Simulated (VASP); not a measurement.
# Na2TlCuCl6 (Fm-3m) in VASP: single point with PBEsol

Aim: the single point of Na2TlCuCl6 with PBEsol.

Program: VASP 6.6.1. These are calculated values, not measurements. Logs are shortened: lines on timing, memory, paths and dates and some standing lists are left out, and cuts for length are marked.

**1. The cell of the first run**

Symmetry: Fm-3m, No. 225, cubic system. The conventional cell has a = 10.229 Å, b = 10.229 Å, c = 10.229 Å, α = 90.00°, β = 90.00°, γ = 90.00°. Within 4.8 Å of Na (site symmetry -43m) lie 12 Cl at 3.62 Å and 4 Tl at 4.43 Å and 4 Cu at 4.43 Å. Within 3.5 Å of Tl (site symmetry m-3m) lie 6 Cl at 2.68 Å. Cu (site symmetry m-3m) has 6 Cl at 2.43 Å within 3.2 Å. Within 3.2 Å of Cl (site symmetry 4mm) lie 1 Cu at 2.43 Å and 1 Tl at 2.68 Å.

**2. Single point, PBEsol**

Contents of POSCAR:

```
Na2TlCuCl6
1.0
    0.0000000000      5.1143400000      5.1143400000
    5.1143400000      0.0000000000      5.1143400000
    5.1143400000      5.1143400000      0.0000000000
Na Tl Cu Cl
2 1 1 6
Direct
    0.7500000000      0.7500000000      0.7500000000
    0.2500000000      0.2500000000      0.2500000000
    0.0000000000      0.0000000000      0.0000000000
    0.5000000000      0.5000000000      0.5000000000
    0.7376080000      0.2623920000      0.2623920000
    0.2623920000      0.2623920000      0.7376080000
    0.2623920000      0.7376080000      0.7376080000
    0.2623920000      0.7376080000      0.2623920000
    0.7376080000      0.2623920000      0.7376080000
    0.7376080000      0.7376080000      0.2623920000
```

Contents of INCAR.step1:

```
PREC     = Accurate       # precision mode
ENCUT    = 520            # plane-wave cutoff, eV
EDIFF    = 1E-6           # SCF threshold, eV
ISMEAR   = -1             # smearing method
SIGMA    = 0.1            # smearing width, eV
LREAL    = F              # projectors in reciprocal space
LASPH    = T              # aspherical terms in the spheres
NELM     = 100            # most SCF steps
ALGO     = Fast           # electronic algorithm
ISIF     = 2              # what is computed and relaxed
LWAVE    = F              # write WAVECAR
LCHARG   = T              # write CHGCAR
LMAXMIX  = 4              # l up to which the mixer works
GGA      = PS             # functional
NBANDS   = 51             # bands
```

Contents of KPOINTS.step1:

```
Automatic mesh
0
Gamma
  3 3 3
```

Contents of INCAR.step2:

```
PREC     = Accurate       # precision mode
ENCUT    = 520            # plane-wave cutoff, eV
EDIFF    = 1E-6           # SCF threshold, eV
ISMEAR   = -5             # smearing method
SIGMA    = 0.1            # smearing width, eV
LREAL    = F              # projectors in reciprocal space
LASPH    = T              # aspherical terms in the spheres
NELM     = 100            # most SCF steps
ALGO     = Fast           # electronic algorithm
ISIF     = 2              # what is computed and relaxed
LWAVE    = F              # write WAVECAR
LCHARG   = F              # write CHGCAR
LMAXMIX  = 4              # l up to which the mixer works
GGA      = PS             # functional
LORBIT   = 10             # projections on sites
NBANDS   = 51             # bands
NEDOS    = 1001           # points of the DOS
ICHARG   = 11             # starting density
```

Contents of KPOINTS.step2:

```
Automatic mesh
0
Gamma
  5 5 5
```

Potentials or basis: VASP PAW PBE potentials, release 64 (Na_pv, Tl_d, Cu, Cl).

On the command line:

```sh
cat potpaw_PBE.64/Na_pv/POTCAR potpaw_PBE.64/Tl_d/POTCAR potpaw_PBE.64/Cu/POTCAR potpaw_PBE.64/Cl/POTCAR > POTCAR
cp INCAR.step1 INCAR
cp KPOINTS.step1 KPOINTS
mpirun -np 1 vasp_std > vasp.out
cp INCAR.step2 INCAR
cp KPOINTS.step2 KPOINTS
mpirun -np 1 vasp_std > vasp.out
```

OUTCAR:

```text
PREC = Accurate
   ENCUT = 520
   EDIFF = 1E-6
   ISMEAR = -5
   LREAL = F
   LASPH = T
   NELM = 100
   ISIF = 2
   GGA = PS
   LORBIT = 10
   ICHARG = 11

 ion  position               nearest neighbor table
   1  0.750  0.750  0.750-
   2  0.250  0.250  0.250-
   3  0.000  0.000  0.000-   5 2.68   6 2.68   7 2.68   8 2.68   9 2.68  10 2.68
   4  0.500  0.500  0.500-   5 2.43   6 2.43   7 2.43   8 2.43   9 2.43  10 2.43
   5  0.738  0.262  0.262-   4 2.43   3 2.68
   6  0.262  0.262  0.738-   4 2.43   3 2.68
   7  0.262  0.738  0.738-   4 2.43   3 2.68
   8  0.262  0.738  0.262-   4 2.43   3 2.68
   9  0.738  0.262  0.738-   4 2.43   3 2.68
  10  0.738  0.738  0.262-   4 2.43   3 2.68

  LATTYP: Found a face centered cubic cell.
 ALAT       =    10.2286800000

  Lattice vectors:

 A1 = (   0.0000000000,   5.1143400000,   5.1143400000)
 A2 = (   5.1143400000,   0.0000000000,   5.1143400000)
 A3 = (   5.1143400000,   5.1143400000,   0.0000000000)

Analysis of symmetry for initial positions (statically):
=====================================================================
 Subroutine PRICEL returns:
 Original cell was already a primitive cell.

 Routine SETGRP: Setting up the symmetry group for a
 face centered cubic supercell.

 Subroutine GETGRP returns: Found 48 space group operations
 (whereof 48 operations were pure point group operations)
 out of a pool of 48 trial point group operations.

The static configuration has the point symmetry O_h .

Analysis of symmetry for dynamics (positions and initial velocities):
=====================================================================
 Subroutine PRICEL returns:
 Original cell was already a primitive cell.

 Routine SETGRP: Setting up the symmetry group for a
 face centered cubic supercell.

 Subroutine GETGRP returns: Found 48 space group operations
 (whereof 48 operations were pure point group operations)
 out of a pool of 48 trial point group operations.

The dynamic configuration has the point symmetry O_h .

 Subroutine INISYM returns: Found 48 space group operations
 (whereof 48 operations are pure point group operations),
 and found     1 'primitive' translations

----------------------------------------------------------------------------------------

                                     Primitive cell

  volume of cell :     267.5462

  direct lattice vectors                    reciprocal lattice vectors
     0.000000000  5.114340000  5.114340000    -0.097764325  0.097764325  0.097764325
     5.114340000  0.000000000  5.114340000     0.097764325 -0.097764325  0.097764325
     5.114340000  5.114340000  0.000000000     0.097764325  0.097764325 -0.097764325

  length of vectors
     7.232768991  7.232768991  7.232768991     0.169332779  0.169332779  0.169332779

  position of ions in fractional coordinates (direct lattice)
     0.750000000  0.750000000  0.750000000
     0.250000000  0.250000000  0.250000000
     0.000000000  0.000000000  0.000000000
     0.500000000  0.500000000  0.500000000
     0.737608000  0.262392000  0.262392000
     0.262392000  0.262392000  0.737608000
     0.262392000  0.737608000  0.737608000
     0.262392000  0.737608000  0.262392000
     0.737608000  0.262392000  0.737608000
     0.737608000  0.737608000  0.262392000

  ion indices of the primitive-cell ions
   primitive index   ion index
                 1           1
                 2           2
                 3           3
                 4           4
                 5           5
                 6           6
                 7           7
                 8           8
                 9           9
                10          10

----------------------------------------------------------------------------------------

 KPOINTS: Automatic mesh

Automatic generation of k-mesh.
 Grid dimensions read from file:
 generate k-points for:    5    5    5

 Generating k-lattice:

  Cartesian coordinates                     Fractional coordinates (reciprocal lattice)
    -0.019552865  0.019552865  0.019552865     0.200000000  0.000000000  0.000000000
     0.019552865 -0.019552865  0.019552865     0.000000000  0.200000000  0.000000000
     0.019552865  0.019552865 -0.019552865     0.000000000  0.000000000  0.200000000

  Length of vectors
     0.033866556  0.033866556  0.033866556

  Shift w.r.t. Gamma in fractional coordinates (k-lattice)
     0.000000000  0.000000000  0.000000000

 TETIRR: Found     24 inequivalent tetrahedra from      750

 Subroutine IBZKPT returns following result:
 ===========================================

 Found     10 irreducible k-points:

 Following reciprocal coordinates:
            Coordinates               Weight
  0.000000  0.000000  0.000000      1.000000
  0.200000  0.000000  0.000000      8.000000
  0.400000  0.000000  0.000000      8.000000
  0.200000  0.200000  0.000000      6.000000
  0.400000  0.200000  0.000000     24.000000
 -0.400000  0.200000  0.000000     24.000000
 -0.200000  0.200000  0.000000     12.000000
  0.400000  0.400000  0.000000      6.000000
 -0.400000  0.400000  0.000000     12.000000
 -0.400000  0.400000  0.200000     24.000000
   k-points           NKPTS =     10   k-points in BZ     NKDIM =     10   number of bands    NBANDS=     51
   number of dos      NEDOS =   1001   number of ions     NIONS =     10
   total plane-waves  NPLWV = 157464
   dimension x,y,z NGX =    54 NGY =   54 NGZ =   54
   dimension x,y,z NGXF=   108 NGYF=  108 NGZF=  108
   ions per type =               2   1   1   6
   NGX,Y,Z   is equivalent  to a cutoff of  12.41, 12.41, 12.41 a.u.
   NGXF,Y,Z  is equivalent  to a cutoff of  24.82, 24.82, 24.82 a.u.
 SYSTEM =  unknown system
   PREC   = accura    normal or accurate (medium, high low for compatibility)
   ISTART =      0    job   : 0-new  1-cont  2-samecut
   ICHARG =     11    charge: 1-file 2-atom 10-const
   ISPIN  =      1    spin polarized calculation?
   LNONCOLLINEAR =      F non collinear calculations
   LSORBIT =      F    spin-orbit coupling
   LASPH  =      T    aspherical Exc in radial PAW
   ENCUT  =  520.0 eV  38.22 Ry    6.18 a.u.  13.45 13.45 13.45*2*pi/ulx,y,z
   NELM   =    100;   NELMIN=  2; NELMDL=  0     # of ELM steps
   EDIFF  = 0.1E-05   stopping-criterion for ELM
   LREAL  =      F    real-space projection
   EDIFFG = 0.1E-04   stopping-criterion for IOM
   NSW    =      0    number of steps for IOM
   IBRION =     -1    ionic relax: 0-MD 1-quasi-New 2-CG
   NFREE  =      0    steps in history (QN), initial steepest desc. (CG)
   ISIF   =      2    stress and relaxation
   ISYM   =      2    0-nonsym 1-usesym 2-fastsym
   POTIM  = 0.5000    time-step for ionic-motion
   TEBEG  =    0.0;   TEEND  =   0.0 temperature during run
   PSTRESS=    0.0 pullay stress
   NELECT =      80.0000    total number of electrons
   NUPDOWN=      -1.0000    fix difference up-down
   EMIN   =  10.00;   EMAX   =-10.00  energy-range for DOS
   EFERMI =   0.00;   METHOD = LEGACY
   ISMEAR =    -5;   SIGMA  =   0.10  broadening in eV -4-tet -1-fermi 0-gaus
   EFERMI_NEDOS =   21; number of points for ismear=-14 and -15
   IALGO  =     68    algorithm
   IMIX   =      4    mixing-type and parameters
     AMIX     =   0.40;   BMIX     =  1.00
     AMIX_MAG =   1.60;   BMIX_MAG =  1.00
  volume/ion in A,a.u.               =      26.75       180.55
  Fermi-wavevector in a.u.,A,eV,Ry     =   1.094725  2.068731 16.305547  1.198424
  Thomas-Fermi vector in A             =   2.231036
   LORBIT       =     10    0 simple, 1 ext, 2 COOP (PROOUT), +10 PAW based schemes
   GGA     = PS    functional components
   LHFCALC =     F    Hartree Fock is set to
   AEXX    =    0.0000 exact exchange contribution
   IVDW    =     0    specifies the selected vdW correction
   LEPSILON=     F    determine dielectric tensor
   LRPA    =     F    only Hartree local field effects (RPA)
 non-spin polarized calculation
 RMM-DIIS sequential band-by-band and
 Fermi weights with tetrahedron method with Bloechl corrections
  energy-cutoff  :      520.00
  volume of cell :      267.55
 maximum number of plane-waves:      7239
 NGX is ok and might be reduce to    54

 number of electron      80.0000012 magnetization

 Free energy of the ion-electron system (eV)
  ---------------------------------------------------
  ext. energy  EPLUGINS =         0.00000000
  ---------------------------------------------------
  free energy    TOTEN  =       -31.48233625 eV

  energy without entropy =      -31.48233625  energy(sigma->0) =      -31.48233625

 E-fermi :   1.1032     XC(G=0):  -8.1254

 val. band max:        1.1790001767   @ k =   0.2000   0.2000   0.0000
 cond. band min:       1.1809474746   @ k =   0.0000   0.0000   0.0000
 fundamental gap:      0.0019472979
 Fermi energy:         1.1031972911

 k-point     1 :       0.0000    0.0000    0.0000
  band No.  band energies     occupation
      1     -22.6868      2.00000
      2     -22.6868      2.00000
      3     -22.6868      2.00000
      4     -22.6865      2.00000
      5     -22.6865      2.00000
      6     -22.6865      2.00000
[... 43 lines left out ...]
     50       8.7357      0.00000
     51       8.7588      0.00000
[... 484 lines left out ...]
     50       8.4967      0.00000
     51       8.6266      0.00000

------------------------ aborting loop because EDIFF is reached ----------------------------------------

  FORCE on cell =-STRESS in cart. coord.  units (eV):
  Direction    XX          YY          ZZ          XY          YZ          ZX
  --------------------------------------------------------------------------------------
  -------------------------------------------------------------------------------------
  Total       -0.0421770     -0.0421770     -0.0421770      0.0000000      0.0000000     -0.0000000
  in kB       -0.2525733     -0.2525733     -0.2525733      0.0000000      0.0000000     -0.0000000
  external PRESSURE =      -0.2525733 kB  Pullay stress =       0.0000000 kB

 VOLUME and BASIS-vectors are now :
 -----------------------------------------------------------------------------
  energy-cutoff  :      520.00
  volume of cell :      267.55
      direct lattice vectors                 reciprocal lattice vectors
     0.000000000  5.114340000  5.114340000    -0.097764325  0.097764325  0.097764325
     5.114340000  0.000000000  5.114340000     0.097764325 -0.097764325  0.097764325
     5.114340000  5.114340000  0.000000000     0.097764325  0.097764325 -0.097764325

 POSITION                                       TOTAL-FORCE (eV/Angst)
 -----------------------------------------------------------------------------------
      7.67151      7.67151      7.67151         0.000000      0.000000      0.000000
      2.55717      2.55717      2.55717         0.000000      0.000000     -0.000000
      0.00000      0.00000      0.00000        -0.000000      0.000000      0.000000
      5.11434      5.11434      5.11434        -0.000000      0.000000     -0.000000
      2.68392      5.11434      5.11434         0.038346      0.000000      0.000000
      5.11434      5.11434      2.68392        -0.000000      0.000000      0.038346
      7.54476      5.11434      5.11434        -0.038346      0.000000      0.000000
      5.11434      2.68392      5.11434        -0.000000      0.038346      0.000000
      5.11434      7.54476      5.11434        -0.000000     -0.038346      0.000000
      5.11434      5.11434      7.54476        -0.000000      0.000000     -0.038346
 -----------------------------------------------------------------------------------
    total drift:                               -0.000000      0.000000      0.000000

  FREE ENERGIE OF THE ION-ELECTRON SYSTEM (eV)
  ---------------------------------------------------
  free  energy   TOTEN  =       -31.4823362502 eV

  energy  without entropy=      -31.4823362502  energy(sigma->0) =      -31.48233625

 total charge

# of ion       s       p       d       tot
------------------------------------------
    1        0.011   5.954   0.000   5.964
    2        0.011   5.954   0.000   5.964
    3        0.965   0.374   9.744  11.083
    4        0.295   0.268   9.228   9.790
    5        1.594   3.471   0.000   5.065
    6        1.594   3.471   0.000   5.065
    7        1.594   3.471   0.000   5.065
    8        1.594   3.471   0.000   5.065
    9        1.594   3.471   0.000   5.065
   10        1.594   3.471   0.000   5.065
--------------------------------------------------
tot         10.842  33.376  18.972  63.189
```

Wall time 5.8 min (1 thread of Intel Xeon Platinum 8375C at 2.90GHz (Ice Lake), shared host); peak memory 0.43 GiB.

Results:

* Valence electrons inside the program's atomic spheres: Na 5.96; Tl 11.08; Cu 9.79; Cl 5.07

Caveat: the PAW data sets were made with another functional, which shifts forces and pressure a little; spin-orbit coupling is left out, which moves the levels of the heavy elements.
